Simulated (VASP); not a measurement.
Ce3Mg: single point with PBE

Ce3Mg:

```xyz
4
Lattice="0.0000 3.7597 3.7597 3.7597 0.0000 3.7597 3.7597 3.7597 0.0000" Properties=species:S:1:pos:R:3 pbc="T T T"
Ce    5.6396    5.6396    5.6396
Ce    1.8799    1.8799    1.8799
Ce    0.0000    0.0000    0.0000
Mg    3.7597    3.7597    3.7597
```

The cell comes from a database or a generator and needn't be the stable form of this composition.

| Property | Result |
| --- | --- |
| Program | VASP 6.6.1 |
| Task | single point |
| Functional | PBE |
| Potentials or basis | VASP PAW PBE potentials, release 64 (Ce, Mg) |
| Cutoff | 520 eV |
| k mesh | 6 × 6 × 6 |
| Occupations | fermi-dirac, width 0.05 eV |
| Spin | collinear spin, ferromagnetic start |
| Starting moments | [1.0, 1.0, 1.0, 0.0] μB |

- Pressure: 1.9 GPa
- Band gap on the k mesh: none (metal or under the smearing width)
- Net moment: 4.37 μB per cell
- Site moments: Ce +1.06, +1.21; Mg -0.00 μB
- Valence electrons inside the program's atomic spheres: Ce 9.81, 9.94; Mg 0.41

Levels at points of the mesh, in eV from the Fermi level:
Spin up:
| k point | band 19 | band 20 | band 21 | band 22 | band 23 | band 24 |
| --- | --- | --- | --- | --- | --- | --- |
| (0.00, 0.00, 0.00) | 0.04 | 0.04 | 0.04 | 0.22 | 0.22 | 0.39 |
| (0.50, 0.00, 0.00) | -0.25 | -0.19 | -0.19 | 0.12 | 0.15 | 0.15 |
| (0.50, 0.50, 0.00) | -0.40 | -0.16 | -0.16 | -0.09 | 0.07 | 0.07 |
Spin down:
| k point | band 14 | band 15 | band 16 | band 17 | band 18 | band 19 | band 20 | band 21 |
| --- | --- | --- | --- | --- | --- | --- | --- | --- |
| (0.00, 0.00, 0.00) | -1.63 | -1.63 | -0.57 | -0.57 | -0.57 | 0.73 | 0.73 | 0.73 |
| (0.50, 0.00, 0.00) | -1.21 | -1.21 | -1.06 | 0.10 | 0.39 | 0.39 | 0.47 | 0.47 |
| (0.50, 0.50, 0.00) | -1.16 | -1.15 | -0.33 | 0.04 | 0.29 | 0.29 | 0.33 | 0.33 |

It took 5 min on 1 thread of Intel(R) Xeon(R) Platinum 8488C (Sapphire Rapids) (shared host), peak memory 0.34 GiB.

Caveat: the magnetic or orbital state may not be the lowest; spin-orbit coupling is left out, which moves the levels of the heavy elements; without U or exact exchange the f levels are misplaced, which can shift volumes. The state reached can hang on the start; a lower one may exist.
